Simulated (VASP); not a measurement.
# Lattice of Ba2CaMoO6 across functionals and dispersion corrections

Which functional gives the lattice of Ba2CaMoO6 as experiment finds it, and is a dearer one worth its cost? The levels: LDA, PBEsol, r2SCAN, r2SCAN + rVV10, BLYP + D3(BJ), optB88-vdW and PBEsol + D3(BJ). The start is a cell from a database of measured crystal structures.

Method: LDA; plane waves and PAW (Ba_sv, Ca_sv, Mo_sv, O), in the first sound run; inputs show where later runs differ, in VASP 6.6.1.

The experiments to compare with:

“Low Temperature Structural Phase Transition in the Perovskite Ba2CaMoO6” (2020, arxiv:2011.00103) reports for Ba2CaMoO6, cubic rock-salt-ordered double perovskite, by synchrotron X-ray and TOF neutron powder diffraction, Rietveld (solid-state synthesised powder, 300 K): lattice constant a (cubic cell a) 8.37823 ± 5e-06 Å.

## Step 1: The starting structure

Before any relaxation, the start is as follows. The structure is cubic, space group Fm-3m (No. 225). The conventional cell has a = 8.380 Å, b = 8.380 Å, c = 8.380 Å, α = 90.00°, β = 90.00°, γ = 90.00°. Nearest to Ba lie 12 O at 2.97 Å. Nearest to Ca lie 6 O at 2.28 Å. Nearest to Mo lie 6 O at 1.91 Å. O has 1 Mo at 1.91 Å and 1 Ca at 2.28 Å and 4 Ba at 2.97 Å nearest. Farther neighbours and most contacts between anions are not listed.

## Step 2: Relaxation with LDA

Properties are meant for the cell that this level of theory prefers, so cell and atoms are relaxed first (ISIF = 3) until forces and stress are small; EDIFFG sets the threshold. LDA, the lowest rung, knows the local density alone.

INCAR reads:

```
SYSTEM = Ba2CaMoO6
PREC = Accurate
ENCUT = 560
EDIFF = 1E-06
NELM = 100
ISMEAR = -1
SIGMA = 0.05
LREAL = .FALSE.
ALGO = Normal
GGA = CA
NBANDS = 50
LASPH = .TRUE.
LORBIT = 11
LWAVE = .FALSE.
LCHARG = .FALSE.
KPAR = 8
IBRION = 2
NSW = 60
ISIF = 3
EDIFFG = -0.01
```

POSCAR reads:

```
Ba2CaMoO6
1.0
    0.0000000000      4.1900565000      4.1900565000
    4.1900565000      0.0000000000      4.1900565000
    4.1900565000      4.1900565000      0.0000000000
Ba Ca Mo O
2 1 1 6
Direct
    0.2500000000      0.2500000000      0.2500000000
    0.7500000000      0.7500000000      0.7500000000
    0.0000000000      0.0000000000      0.0000000000
    0.5000000000      0.5000000000      0.5000000000
    0.7281400000      0.2718600000      0.2718600000
    0.2718600000      0.7281400000      0.2718600000
    0.2718600000      0.7281400000      0.7281400000
    0.7281400000      0.2718600000      0.7281400000
    0.2718600000      0.2718600000      0.7281400000
    0.7281400000      0.7281400000      0.2718600000
```

KPOINTS reads:

```
Automatic mesh
0
Gamma
4 4 4
0 0 0
```

Potentials, in the order of the species: Ba_sv, Ca_sv, Mo_sv and O (PBE family, release 64).

Launch:

```bash
$ mpirun -np 8 vasp_std
```

Log:

```text
[banner, memory and clock lines left out]
running    8 mpi-ranks, on    1 nodes
 distrk:  each k-point on    1 cores,    8 groups
 distr:  one band on    1 cores,    1 groups

 POSCAR found type information on POSCAR BaCaMoO
 POSCAR found :  4 types and      10 ions
|                                                                             |
|           W    W    AA    RRRRR   N    N  II  N    N   GGGG   !!!           |
|           W    W   A  A   R    R  NN   N  II  NN   N  G    G  !!!           |
|           W    W  A    A  R    R  N N  N  II  N N  N  G       !!!           |
|           W WW W  AAAAAA  RRRRR   N  N N  II  N  N N  G  GGG   !            |
|           WW  WW  A    A  R   R   N   NN  II  N   NN  G    G                |
|           W    W  A    A  R    R  N    N  II  N    N   GGGG   !!!           |
|                                                                             |
|     For optimal performance we recommend to set                             |
|       NCORE = 2 up to number-of-cores-per-socket                            |
|     NCORE specifies how many cores store one orbital (NPAR=cpu/NCORE).      |
|     This setting can greatly improve the performance of VASP for DFT.       |
|     The default, NCORE=1 might be grossly inefficient on modern             |
|     multi-core architectures or massively parallel machines. Do your        |
|     Unfortunately you need to use the default for GW and RPA                |
|     calculations (for HF NCORE is supported but not extensively tested      |
|     yet).                                                                   |
|                                                                             |

|                                                                             |
|               ----> ADVICE to this user running VASP <----                  |
|                                                                             |
|     You enforced a specific xc type in the INCAR file but a different       |
|     [... a line on the potential file left out ...]
|     I HOPE YOU KNOW WHAT YOU ARE DOING!                                     |
|                                                                             |

 LDA part: xc-table for (Slater(with rela. corr.)+CA(PZ))
 , standard interpolation
 POSCAR, INCAR and KPOINTS ok, starting setup
 FFT: planning ... GRIDC
 FFT: planning ... GRID_SOFT
 FFT: planning ... GRID
 WAVECAR not read
 entering main loop
       N       E                     dE             d eps       ncg     rms          rms(c)
DAV:   1     0.750557157424E+03    0.75056E+03   -0.45212E+04   800   0.166E+03
DAV:   2    -0.415926697580E+02   -0.79215E+03   -0.76540E+03  1010   0.408E+02
DAV:   3    -0.954387116942E+02   -0.53846E+02   -0.53469E+02  1000   0.113E+02
DAV:   4    -0.975852779716E+02   -0.21466E+01   -0.21436E+01  1328   0.183E+01
DAV:   5    -0.976151602883E+02   -0.29882E-01   -0.29873E-01  1064   0.216E+00    0.582E+01
DAV:   6    -0.830748145086E+02    0.14540E+02   -0.95402E+01   860   0.454E+01    0.122E+01
DAV:   7    -0.820194398101E+02    0.10554E+01   -0.15860E+01   904   0.195E+01    0.131E+01
DAV:   8    -0.815981467722E+02    0.42129E+00   -0.16462E+00   952   0.655E+00    0.179E+00
DAV:   9    -0.815790165792E+02    0.19130E-01   -0.16300E-01  1176   0.170E+00    0.134E+00
DAV:  10    -0.815714286822E+02    0.75879E-02   -0.42990E-02  1000   0.116E+00    0.285E-01
DAV:  11    -0.815707863422E+02    0.64234E-03   -0.61889E-03   990   0.350E-01    0.922E-02
DAV:  12    -0.815707315644E+02    0.54778E-04   -0.62064E-04  1048   0.124E-01    0.338E-02
DAV:  13    -0.815707323294E+02   -0.76500E-06   -0.52033E-05  1032   0.372E-02    0.662E-03
DAV:  14    -0.815707320236E+02    0.30579E-06   -0.81784E-06   944   0.123E-02
   1 F= -.81570732E+02 E0= -.81570732E+02  d E =-.815707E+02
 curvature:   0.00 expect dE= 0.000E+00 dE for cont linesearch  0.000E+00
 trial: gam= 0.00000 g(F)=  0.177E-01 g(S)=  0.165E+00 ort = 0.000E+00 (trialstep = 0.100E+01)
 search vector abs. value=  0.183E+00
 bond charge predicted
       N       E                     dE             d eps       ncg     rms          rms(c)
DAV:   1    -0.830319132074E+02   -0.14612E+01   -0.42018E+01   880   0.394E+01    0.132E+01
DAV:   2    -0.817701259024E+02    0.12618E+01   -0.37120E+00   878   0.106E+01    0.254E+00
DAV:   3    -0.816338209487E+02    0.13630E+00   -0.48404E-01  1002   0.364E+00    0.109E+00
DAV:   4    -0.816155106308E+02    0.18310E-01   -0.10021E-01  1164   0.184E+00    0.127E+00
DAV:   5    -0.816142152525E+02    0.12954E-02   -0.18807E-02  1218   0.580E-01    0.598E-01
DAV:   6    -0.816154431470E+02   -0.12279E-02   -0.68726E-03  1126   0.404E-01    0.362E-01
DAV:   7    -0.816156968066E+02   -0.25366E-03   -0.12130E-03  1198   0.165E-01    0.326E-02
DAV:   8    -0.816157222480E+02   -0.25441E-04   -0.25247E-04  1248   0.543E-02    0.142E-02
DAV:   9    -0.816157185928E+02    0.36552E-05   -0.10514E-05  1000   0.172E-02    0.434E-03
DAV:  10    -0.816157183700E+02    0.22286E-06   -0.79909E-07   632   0.563E-03
   2 F= -.81615718E+02 E0= -.81615718E+02  d E =-.449863E-01
[...]
3 F= -.81632420E+02 E0= -.81632420E+02  d E =-.616875E-01
[...]
4 F= -.81632942E+02 E0= -.81632942E+02  d E =-.522774E-03
 trial-energy change:   -0.000523  1 .order   -0.000696   -0.040215    0.038822
 step:   0.4715(harm=  0.4745)  dis= 0.00964  next Energy=   -81.642562 (dE=-0.101E-01)
 bond charge predicted
       N       E                     dE             d eps       ncg     rms          rms(c)
DAV:   1    -0.816441964311E+02   -0.11253E-01   -0.31298E+00   800   0.797E+00    0.105E+00
DAV:   2    -0.816431851185E+02    0.10113E-02   -0.54882E-02   952   0.124E+00    0.860E-01
DAV:   3    -0.816426993647E+02    0.48575E-03   -0.43872E-03  1002   0.309E-01    0.389E-01
DAV:   4    -0.816426005240E+02    0.98841E-04   -0.14309E-03  1038   0.199E-01    0.233E-01
DAV:   5    -0.816425484446E+02    0.52079E-04   -0.42532E-04   980   0.101E-01    0.255E-02
DAV:   6    -0.816425420464E+02    0.63983E-05   -0.54801E-05  1008   0.384E-02    0.138E-02
DAV:   7    -0.816425412133E+02    0.83305E-06   -0.70505E-06   978   0.152E-02
   5 F= -.81642541E+02 E0= -.81642541E+02  d E =-.101217E-01
 curvature:  -0.29 expect dE=-0.181E-05 dE for cont linesearch -0.880E-08
 trial: gam=-0.00422 g(F)=  0.259E-07 g(S)=  0.618E-05 ort =-0.400E-04 (trialstep = 0.840E+00)
 search vector abs. value=  0.749E-05
 reached required accuracy - stopping structural energy minimisation
```

It took 35 s on 8 MPI ranks of Intel Xeon 6975P-C (Granite Rapids), shared host; peak memory 2.7 GiB.

The logs omit lines about the potential files and the build; timing stands in the text.

Parts of OUTCAR (step 2):

```text
ion  position               nearest neighbor table
   1  0.250  0.250  0.250-   5 2.97   6 2.97   9 2.97   7 2.97   8 2.97   9 2.97   6 2.97   7 2.97
                            10 2.97   5 2.97   8 2.97  10 2.97   3 3.63   3 3.63   4 3.63   3 3.63
   2  0.750  0.750  0.750-   6 2.97   7 2.97   9 2.97   5 2.97   8 2.97   9 2.97   5 2.97   6 2.97
                            10 2.97   7 2.97   8 2.97  10 2.97   4 3.63   4 3.63   4 3.63   3 3.63
   3  0.000  0.000  0.000-   5 2.28   6 2.28   7 2.28   8 2.28   9 2.28  10 2.28   2 3.63   2 3.63
                             2 3.63   1 3.63   1 3.63   1 3.63   2 3.63   1 3.63
   4  0.500  0.500  0.500-   5 1.91   6 1.91   7 1.91   8 1.91   9 1.91  10 1.91   1 3.63   1 3.63
                             1 3.63   2 3.63   2 3.63   2 3.63   2 3.63   1 3.63
   5  0.728  0.272  0.272-   4 1.91   3 2.28   1 2.97   1 2.97   2 2.97   2 2.97
   6  0.272  0.728  0.272-   4 1.91   3 2.28   1 2.97   1 2.97   2 2.97   2 2.97
   7  0.272  0.728  0.728-   4 1.91   3 2.28   2 2.97   1 2.97   1 2.97   2 2.97
   8  0.728  0.272  0.728-   4 1.91   3 2.28   2 2.97   1 2.97   1 2.97   2 2.97
   9  0.272  0.272  0.728-   4 1.91   3 2.28   1 2.97   1 2.97   2 2.97   2 2.97
  10  0.728  0.728  0.272-   4 1.91   3 2.28   2 2.97   1 2.97   1 2.97   2 2.97

  LATTYP: Found a face centered cubic cell.
 ALAT       =     8.3801130000

 Subroutine GETGRP returns: Found 48 space group operations
 (whereof 48 operations were pure point group operations)

The static configuration has the point symmetry O_h .

 Found      8 irreducible k-points:

   k-points           NKPTS =      8   k-points in BZ     NKDIM =      8   number of bands    NBANDS=     50

   dimension x,y,z NGX =    48 NGY =   48 NGZ =   48
   dimension x,y,z NGXF=    96 NGYF=   96 NGZF=   96

   ENCUT  =  560.0 eV  41.16 Ry    6.42 a.u.  11.43 11.43 11.43*2*pi/ulx,y,z

   NELECT =      80.0000    total number of electrons

 k-points in reciprocal lattice and weights: Automatic mesh
   0.00000000  0.00000000  0.00000000       0.016
   0.25000000  0.00000000  0.00000000       0.125
   0.50000000  0.00000000  0.00000000       0.062
   0.25000000  0.25000000  0.00000000       0.094
   0.50000000  0.25000000  0.00000000       0.375
  -0.25000000  0.25000000  0.00000000       0.188
   0.50000000  0.50000000  0.00000000       0.047
  -0.25000000  0.50000000  0.25000000       0.094

 average (electrostatic) potential at core
       1 -34.3178       2 -34.3178       3 -42.1290       4 -79.0334       5 -70.1379
       6 -70.1379       7 -70.1379       8 -70.1379       9 -70.1379      10 -70.1379

 E-fermi :   3.8472

 k-point     1 :       0.0000    0.0000    0.0000
  band No.  band energies     occupation
    ...
     36       2.4768      2.00000
     37       2.4768      2.00000
     38       2.7750      2.00000
     39       2.7750      2.00000
     40       2.7750      2.00000
     41       5.2811      0.00000
     42       5.2811      0.00000
     43       5.2811      0.00000
     44       7.2815      0.00000
     45       7.2815      0.00000
    ...

 k-point     2 :       0.2500    0.0000    0.0000
  band No.  band energies     occupation
    ...
     36       2.1954      2.00000
     37       2.1954      2.00000
     38       2.5239      2.00000
     39       2.5239      2.00000
     40       2.6370      2.00000
     41       5.4370      0.00000
     42       5.5383      0.00000
     43       5.5383      0.00000
     44       8.0338      0.00000
     45       8.0338      0.00000
    ...

 k-point     3 :       0.5000    0.0000    0.0000
  band No.  band energies     occupation
    ...
     36       1.9649      2.00000
     37       1.9649      2.00000
     38       2.2579      2.00000
     39       2.2579      2.00000
     40       2.4457      2.00000
     41       5.6421      0.00000
     42       5.7369      0.00000
     43       5.7369      0.00000
     44       9.1396      0.00000
     45       9.1396      0.00000
    ...

  Total        0.0206685      0.0206685      0.0206685      0.0000000      0.0000000     -0.0000000
  in kB        0.2329437      0.2329437      0.2329437      0.0000000      0.0000000     -0.0000000
  external PRESSURE =       0.2329437 kB  Pullay stress =       0.0000000 kB

  energy-cutoff  :      560.00
  volume of cell :      142.16
      direct lattice vectors                 reciprocal lattice vectors
     0.000000000  4.142341270  4.142341270    -0.120704685  0.120704685  0.120704685
     4.142341270  0.000000000  4.142341270     0.120704685 -0.120704685  0.120704685
     4.142341270  4.142341270  0.000000000     0.120704685  0.120704685 -0.120704685

 POSITION                                       TOTAL-FORCE (eV/Angst)
 -----------------------------------------------------------------------------------
      2.07117      2.07117      2.07117        -0.000000     -0.000000      0.000000
      6.21351      6.21351      6.21351         0.000000      0.000000      0.000000
      0.00000      0.00000      0.00000        -0.000000      0.000000      0.000000
      4.14234      4.14234      4.14234        -0.000000      0.000000      0.000000
      2.23488      4.14234      4.14234        -0.000299      0.000000      0.000000
      4.14234      2.23488      4.14234        -0.000000     -0.000299      0.000000
      6.04980      4.14234      4.14234         0.000299      0.000000      0.000000
      4.14234      6.04980      4.14234        -0.000000      0.000299      0.000000
      4.14234      4.14234      2.23488        -0.000000      0.000000     -0.000299
      4.14234      4.14234      6.04980        -0.000000      0.000000      0.000299
 -----------------------------------------------------------------------------------
    total drift:                                0.000000      0.000000      0.000000

  FREE ENERGIE OF THE ION-ELECTRON SYSTEM (eV)
  ---------------------------------------------------
  free  energy   TOTEN  =       -81.6425412133 eV

  energy  without entropy=      -81.6425412131  energy(sigma->0) =      -81.64254121

 reached required accuracy - stopping structural energy minimisation

 total charge
# of ion       s       p       d       tot
------------------------------------------
    1        1.992   5.596   0.275   7.863
    2        1.992   5.596   0.275   7.863
    3        2.049   5.904   0.379   8.332
    4        2.432   6.442   3.605  12.479
    5        1.553   3.451   0.000   5.004
    6        1.553   3.451   0.000   5.004
    7        1.553   3.451   0.000   5.004
    8        1.553   3.451   0.000   5.004
    9        1.553   3.451   0.000   5.004
   10        1.553   3.451   0.000   5.004
--------------------------------------------------
tot         17.784  44.244   4.534  66.562

[... 3 further parts left out ...]
```

CONTCAR:

```
Ba2CaMoO6
   1.00000000000000
     0.0000000000000000    4.1423412703507632    4.1423412703507632
     4.1423412703507632    0.0000000000000000    4.1423412703507632
     4.1423412703507632    4.1423412703507632    0.0000000000000000
  Ba              Ca              Mo              O
     2     1     1     6
Direct
     0.2500000000000000    0.2500000000000000    0.2500000000000000
     0.7500000000000000    0.7500000000000000    0.7500000000000000
     0.0000000000000000    0.0000000000000000    0.0000000000000000
     0.5000000000000000    0.5000000000000000    0.5000000000000000
     0.7302389492906152    0.2697610507093847    0.2697610507093847
     0.2697610507093848    0.7302389492906152    0.2697610507093848
     0.2697610507093847    0.7302389492906152    0.7302389492906152
     0.7302389492906152    0.2697610507093848    0.7302389492906152
     0.2697610507093848    0.2697610507093848    0.7302389492906152
     0.7302389492906152    0.7302389492906152    0.2697610507093848
```

The gap is read on the k-mesh alone, so it is an upper bound where the band edges lie off the mesh. Harder data sets than Ba_sv exist (the GW ones), and pressures, volumes and forces can shift noticeably with them. The PAW data sets were made with PBE, though LDA sets exist; this is a small mismatch. The run keeps the 48 symmetry operations of its start, so it cannot find a distortion of lower symmetry.

Step by step:

| step | energy less that of the first step (eV) | largest force (eV/Å) | pressure (GPa) | volume (Å³) |
| --- | --- | --- | --- | --- |
| 1 | 0.0000 | 0.2476 | -3.68 | 147.13 |
| 2 | -0.0450 | 0.4227 | 3.02 | 140.05 |
| 3 | -0.0617 | 0.3671 | 0.59 | 142.41 |
| 4 | -0.0622 | 0.3507 | -0.43 | 141.91 |
| 5 | -0.0718 | 0.0003 | 0.02 | 142.16 |

| conventional cell, symmetrised | before | after | change |
| --- | --- | --- | --- |
| a (Å) | 8.380 | 8.285 | -1.1 % |
| b (Å) | 8.380 | 8.285 | -1.1 % |
| c (Å) | 8.380 | 8.285 | -1.1 % |
| volume (Å³/atom) | 14.71 | 14.22 | -3.4 % |

The atoms that moved most (Å, as changes of fractional coordinates times the final cell):

| atom | dx | dy | dz | length |
| --- | --- | --- | --- | --- |
| O7 | 0.017 | 0.000 | 0.000 | 0.017 |
| O8 | 0.000 | 0.017 | 0.000 | 0.017 |
| O10 | 0.000 | 0.000 | 0.017 | 0.017 |
| O5 | -0.017 | 0.000 | 0.000 | 0.017 |
| O9 | 0.000 | 0.000 | -0.017 | 0.017 |
| O6 | 0.000 | -0.017 | 0.000 | 0.017 |

The relaxed structure:

```cif
data_structure
_symmetry_space_group_name_H-M 'P 1'
_symmetry_Int_Tables_number 1
_cell_length_a 5.8582
_cell_length_b 5.8582
_cell_length_c 5.8582
_cell_angle_alpha 60.000
_cell_angle_beta 60.000
_cell_angle_gamma 60.000
_cell_volume 142.16
loop_
_atom_site_label
_atom_site_type_symbol
_atom_site_fract_x
_atom_site_fract_y
_atom_site_fract_z
_atom_site_occupancy
Ba1 Ba 0.25000 0.25000 0.25000 1
Ba2 Ba 0.75000 0.75000 0.75000 1
Ca3 Ca 0.00000 0.00000 0.00000 1
Mo4 Mo 0.50000 0.50000 0.50000 1
O5 O 0.73024 0.26976 0.26976 1
O6 O 0.26976 0.73024 0.26976 1
O7 O 0.26976 0.73024 0.73024 1
O8 O 0.73024 0.26976 0.73024 1
O9 O 0.26976 0.26976 0.73024 1
O10 O 0.73024 0.73024 0.26976 1
```

This step gave:

- electrons: 80
- bands: 50
- irreducible k-points: 8
- symmetry operations: 48
- free energy (TOTEN): -81.6425 eV
- Fermi energy: 3.847 eV
- pressure: 0.02329 GPa
- metallic: no
- valence top at k: 0, 0, 0
- conduction bottom at k: 0.5, 0.5, 0
- least direct gap at k: 0.5, 0.5, 0
- SCF cycles over all ionic steps: 48
- gap on the k-mesh: 2.118 eV
- least direct gap on the k-mesh: 2.199 eV

It ends with forces under 0.001 eV/Å and a pressure of 0.02 GPa. The volume lies -3.4 % from that of the database's start, which holds the thermal and zero-point expansion of its experiment. LDA is known to overbind. The conventional cell has a = 8.285 Å.

(Part 1 of 3 ends here.)

[Lines on the potential files, build, host, timing and source positions are cut from VASP's logs without a mark.]

[Logs are printed without paths, hosts, clocks, repeated set-up lines and the standing remarks that a program may print on its own settings, such as how far it seeks lower states.]

[Hosts, paths, dates, database ids (printed as entryN), source tags and the programs' standing remarks are cut or masked in the printed files.]

[A measured line is paired with the nearest computed mode of its activity, which favours agreement.]

[In band tables of VASP the shares of atoms and orbitals are scaled to a sum of 1 inside the atoms' spheres.]
